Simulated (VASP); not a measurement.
# VPt (P4/mmm) in VASP: single point with r2SCAN

Aim: the single point of VPt with r2SCAN.

Everything below comes from runs of VASP 6.6.1. Logs are shortened: lines on timing, memory, paths and dates and some standing lists are left out, and cuts for length are marked.

## (1) The cell of the first run

It takes space group P4/mmm (No. 123, tetragonal). Conventional cell: a = 2.730 Å, b = 2.730 Å, c = 3.931 Å, α = 90.00°, β = 90.00°, γ = 90.00°. Within 3.6 Å of V (site symmetry 4/mmm) lie 4 V at 2.73 Å and 8 Pt at 2.75 Å. Pt (site symmetry 4/mmm) has 4 Pt at 2.73 Å and 8 V at 2.75 Å within 3.6 Å.

## (2) Single point, r2SCAN, collinear spin, ferromagnetic start (14.64 Å³/atom)

POSCAR reads:

```
VPt
1.0
    2.7295292813      0.0000000000      0.0000000000
    0.0000000000      2.7295292813      0.0000000000
    0.0000000000      0.0000000000      3.9310584868
V Pt
1 1
Direct
    0.5000000000      0.5000000000      0.5000000000
    0.0000000000      0.0000000000      0.0000000000
```

INCAR.step1 reads:

```
PREC     = Accurate       # precision mode
ENCUT    = 520            # plane-wave cutoff, eV
ISMEAR   = -1             # smearing method
SIGMA    = 0.05           # smearing width, eV
LREAL    = F              # projectors in reciprocal space
LASPH    = T              # aspherical terms in the spheres
NELM     = 150            # most SCF steps
ISPIN    = 2              # spin polarisation
MAGMOM   = 1.5 0          # initial moments
LMAXMIX  = 4              # l up to which the mixer works
NBANDS   = 22             # bands
GGA      = PE             # functional
ALGO     = Normal         # electronic algorithm
EDIFF    = 1E-4           # SCF threshold, eV
LWAVE    = T              # write WAVECAR
LCHARG   = F              # write CHGCAR
```

INCAR.step2 reads:

```
PREC     = Accurate       # precision mode
ENCUT    = 520            # plane-wave cutoff, eV
EDIFF    = 1E-7           # SCF threshold, eV
ISMEAR   = -1             # smearing method
SIGMA    = 0.05           # smearing width, eV
LREAL    = F              # projectors in reciprocal space
LASPH    = T              # aspherical terms in the spheres
NELM     = 150            # most SCF steps
ALGO     = Normal         # electronic algorithm
ISIF     = 2              # what is computed and relaxed
LWAVE    = F              # write WAVECAR
LCHARG   = F              # write CHGCAR
ISPIN    = 2              # spin polarisation
MAGMOM   = 1.5 0          # initial moments
LORBIT   = 11             # projections on sites
LMAXMIX  = 4              # l up to which the mixer works
METAGGA  = R2SCAN         # meta-GGA
LMIXTAU  = T            
NBANDS   = 22             # bands
ISTART   = 1
```

KPOINTS reads:

```
regular mesh
0
Gamma
  13 13 9
```

Potentials or basis: VASP PAW PBE potentials, release 64 (V_sv, Pt).

On the command line:

```sh
$ cat potpaw_PBE.64/V_sv/POTCAR potpaw_PBE.64/Pt/POTCAR > POTCAR
$ cp INCAR.step1 INCAR
$ mpirun -np 1 vasp_std > vasp.out
$ cp INCAR.step2 INCAR
$ mpirun -np 1 vasp_std > vasp.out
```

OUTCAR:

```text
PREC = Accurate
   ENCUT = 520
   EDIFF = 1E-7
   ISMEAR = -1
   LREAL = F
   LASPH = T
   NELM = 150
   ISIF = 2
   ISPIN = 2
   LORBIT = 11
   METAGGA = R2SCAN
   ISTART = 1

 ion  position               nearest neighbor table
   1  0.500  0.500  0.500-   2 2.75   2 2.75   2 2.75   2 2.75   2 2.75   2 2.75   2 2.75   2 2.75

   2  0.000  0.000  0.000-   1 2.75   1 2.75   1 2.75   1 2.75   1 2.75   1 2.75   1 2.75   1 2.75

  LATTYP: Found a simple tetragonal cell.
 ALAT       =     2.7295292813
 C/A-ratio  =     1.4401964887

  Lattice vectors:

 A1 = (   2.7295292813,   0.0000000000,   0.0000000000)
 A2 = (   0.0000000000,   2.7295292813,   0.0000000000)
 A3 = (   0.0000000000,   0.0000000000,   3.9310584868)

Analysis of symmetry for initial positions (statically):
=====================================================================
 Subroutine PRICEL returns:
 Original cell was already a primitive cell.

 Routine SETGRP: Setting up the symmetry group for a
 simple tetragonal supercell.

 Subroutine GETGRP returns: Found 16 space group operations
 (whereof 16 operations were pure point group operations)
 out of a pool of 16 trial point group operations.

The static configuration has the point symmetry D_4h.

Analysis of symmetry for dynamics (positions and initial velocities):
=====================================================================
 Subroutine PRICEL returns:
 Original cell was already a primitive cell.

 Routine SETGRP: Setting up the symmetry group for a
 simple tetragonal supercell.

 Subroutine GETGRP returns: Found 16 space group operations
 (whereof 16 operations were pure point group operations)
 out of a pool of 16 trial point group operations.

The dynamic configuration has the point symmetry D_4h.

Analysis of structural, dynamic, and magnetic symmetry:
=====================================================================
 Subroutine PRICEL returns:
 Original cell was already a primitive cell.

 Routine SETGRP: Setting up the symmetry group for a
 simple tetragonal supercell.

 Subroutine GETGRP returns: Found 16 space group operations
 (whereof 16 operations were pure point group operations)
 out of a pool of 16 trial point group operations.
[... 110 lines left out ...]
   TEBEG  =    0.0;   TEEND  =   0.0 temperature during run
   PSTRESS=    0.0 pullay stress
   NELECT =      23.0000    total number of electrons
   NUPDOWN=      -1.0000    fix difference up-down
   EMIN   =  10.00;   EMAX   =-10.00  energy-range for DOS
   EFERMI =   0.00;   METHOD = LEGACY
   ISMEAR =    -1;   SIGMA  =   0.05  broadening in eV -4-tet -1-fermi 0-gaus
   EFERMI_NEDOS =   21; number of points for ismear=-14 and -15
   IALGO  =     38    algorithm
   IMIX   =      4    mixing-type and parameters
     AMIX     =   0.40;   BMIX     =  1.00
     AMIX_MAG =   1.60;   BMIX_MAG =  1.00
  volume/ion in A,a.u.               =      14.64        98.82
  Fermi-wavevector in a.u.,A,eV,Ry     =   1.510390  2.854223 31.038671  2.281278
  Thomas-Fermi vector in A             =   2.620586
   LORBIT       =     11    0 simple, 1 ext, 2 COOP (PROOUT), +10 PAW based schemes
   METAGGA = R2SCAN    functional components
   LHFCALC =     F    Hartree Fock is set to
   AEXX    =    0.0000 exact exchange contribution
   IVDW    =     0    specifies the selected vdW correction
   LEPSILON=     F    determine dielectric tensor
   LRPA    =     F    only Hartree local field effects (RPA)
 spin polarized calculation
  energy-cutoff  :      520.00
  volume of cell :       29.29
 maximum number of plane-waves:       803
   NGX = 11   NGY = 11   NGZ = 15

 number of electron      22.9999994 magnetization       0.0000003

 number of electron      22.9999994 magnetization      -0.0000006

 Free energy of the ion-electron system (eV)
  ---------------------------------------------------
  ext. energy  EPLUGINS =         0.00000000
  ---------------------------------------------------
  free energy    TOTEN  =       -66.83637580 eV

  energy without entropy =      -66.82886031  energy(sigma->0) =      -66.83261805

 E-fermi :  10.6094     XC(G=0): -14.2467

 val. band max:       10.5946906274   @ k =   0.2308   0.2308   0.3333
 cond. band min:      10.6113650003   @ k =   0.3846   0.2308   0.1111
 fundamental gap:      0.0166743729
 Fermi energy:        10.6094165407

 spin component 1

 k-point     1 :       0.0000    0.0000    0.0000
  band No.  band energies     occupation
      1     -56.5928      1.00000
      2     -29.4552      1.00000
      3     -28.9874      1.00000
      4     -28.9874      1.00000
      5       0.9283      1.00000
      6       4.0793      1.00000
[... 589 lines left out ...]
     21      25.3506      0.00000
     22      26.3700      0.00000

 [... further k-points ...]

 spin component 2

 k-point     1 :       0.0000    0.0000    0.0000
  band No.  band energies     occupation
      1     -56.5928      1.00000
      2     -29.4552      1.00000
      3     -28.9874      1.00000
      4     -28.9874      1.00000
      5       0.9283      1.00000
      6       4.0793      1.00000
[... 589 lines left out ...]
     21      25.3506      0.00000
     22      26.3700      0.00000

 [... further k-points ...]
[... 5 lines left out ...]
  --------------------------------------------------------------------------------------
  -------------------------------------------------------------------------------------
  Total       -1.9745190     -1.9745190     -1.6295378      0.0000000      0.0000000      0.0000000
  in kB     -108.0157002   -108.0157002    -89.1435661      0.0000000      0.0000000      0.0000000
  external PRESSURE =    -101.7249888 kB  Pullay stress =       0.0000000 kB

 VOLUME and BASIS-vectors are now :
 -----------------------------------------------------------------------------
  energy-cutoff  :      520.00
  volume of cell :       29.29
      direct lattice vectors                 reciprocal lattice vectors
     2.729529281  0.000000000  0.000000000     0.366363536  0.000000000  0.000000000
     0.000000000  2.729529281  0.000000000     0.000000000  0.366363536  0.000000000
     0.000000000  0.000000000  3.931058487     0.000000000  0.000000000  0.254384412

 POSITION                                       TOTAL-FORCE (eV/Angst)
 -----------------------------------------------------------------------------------
      1.36476      1.36476      1.96553         0.000000      0.000000      0.000000
      0.00000      0.00000      0.00000         0.000000      0.000000      0.000000
 -----------------------------------------------------------------------------------
    total drift:                               -0.000000      0.000000      0.000000

  FREE ENERGIE OF THE ION-ELECTRON SYSTEM (eV)
  ---------------------------------------------------
  free  energy   TOTEN  =       -66.8363757972 eV

  energy  without entropy=      -66.8288603067  energy(sigma->0) =      -66.83261805

 total charge

# of ion       s       p       d       tot
------------------------------------------
    1        2.267   6.197   2.929  11.394
    2        0.752   0.746   7.957   9.455
--------------------------------------------------
tot          3.019   6.944  10.886  20.849

 magnetization (x)

# of ion       s       p       d       tot
------------------------------------------
    1       -0.000   0.000  -0.000  -0.000
    2       -0.000   0.000   0.000   0.000
--------------------------------------------------
tot         -0.000   0.000   0.000   0.000
```

Run time: 3.3 min. Hardware: 1 thread of Intel Xeon 6975P-C (Granite Rapids), shared host; peak memory 0.25 GiB.

What came out:

* Free energy: -66.8364 eV
* Pressure: -10.2 GPa
* Net moment: 0.00 μB per cell
* Valence electrons inside the program's atomic spheres: V 11.39; Pt 9.46

Stress tensor (GPa, compression positive):
```
-10.80   0.00   0.00
  0.00 -10.80   0.00
  0.00   0.00  -8.91
```

Caveat: the cell stands under tension; the moments typed at the start vanished in this run; the PAW data sets were made with another functional, which shifts forces and pressure a little; spin-orbit coupling is left out, which moves the levels of the heavy elements.
